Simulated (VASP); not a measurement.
Write the native input for VASP 6.6.1 that does the following.

```
Task                   : single point
Functional             : PBE
Dispersion             : D3(BJ)
Potentials or basis    : VASP PAW PBE potentials, release 64 (Hg, F)
Cutoff                 : 520 eV
k mesh                 : 8 × 8 × 8
Occupations            : gaussian, width 0.02 eV
Spin                   : no spin polarisation
Dipole correction      : no
Further INCAR settings : ALGO = Normal; EDIFF = 1e-07; NBANDS = 20
```

The structure of HgF2 lies in POSCAR:

```
HgF2
1.0
    0.0000000000      2.8038526804      2.8038526804
    2.8038526804      0.0000000000      2.8038526804
    2.8038526804      2.8038526804      0.0000000000
Hg F
1 2
Direct
    0.0000000000      0.0000000000      0.0000000000
    0.7500000000      0.7500000000      0.7500000000
    0.2500000000      0.2500000000      0.2500000000
```

The cell comes from a database or a generator and needn't be the stable form of this composition.

These files were run (other wordings do the same):

INCAR

```
PREC     = Accurate       # precision mode
ENCUT    = 520            # plane-wave cutoff, eV
EDIFF    = 1E-7           # SCF threshold, eV
ISMEAR   = 0              # smearing method
SIGMA    = 0.02           # smearing width, eV
LREAL    = False          # projectors in reciprocal space
LASPH    = True           # aspherical terms in the spheres
NELM     = 100            # most SCF steps
ALGO     = Normal         # electronic algorithm
ISIF     = 2              # what is computed and relaxed
LWAVE    = False          # write WAVECAR
LCHARG   = False          # write CHGCAR
GGA      = PE             # functional
IVDW     = 12             # dispersion correction
NBANDS   = 20             # bands
```

KPOINTS

```
Automatic mesh
0
Gamma
  8 8 8
```

Potentials or basis: VASP PAW PBE potentials, release 64 (Hg, F).

The run is started by

```console
$ cat potpaw_PBE.64/Hg/POTCAR potpaw_PBE.64/F/POTCAR > POTCAR
$ mpirun -np 1 vasp_std > vasp.out
```

It gave:

```
Pressure                   : 0.4 GPa
Band gap on the k mesh     : 0.90 eV, direct
Dispersion energy per atom : -0.161 eV
```

Caveat: spin-orbit coupling is left out, which moves the levels of the heavy elements.

It took 20 s on 1 thread of Intel(R) Xeon(R) Platinum 8559C (Emerald Rapids), with other jobs on the host, peak memory 0.18 GiB.
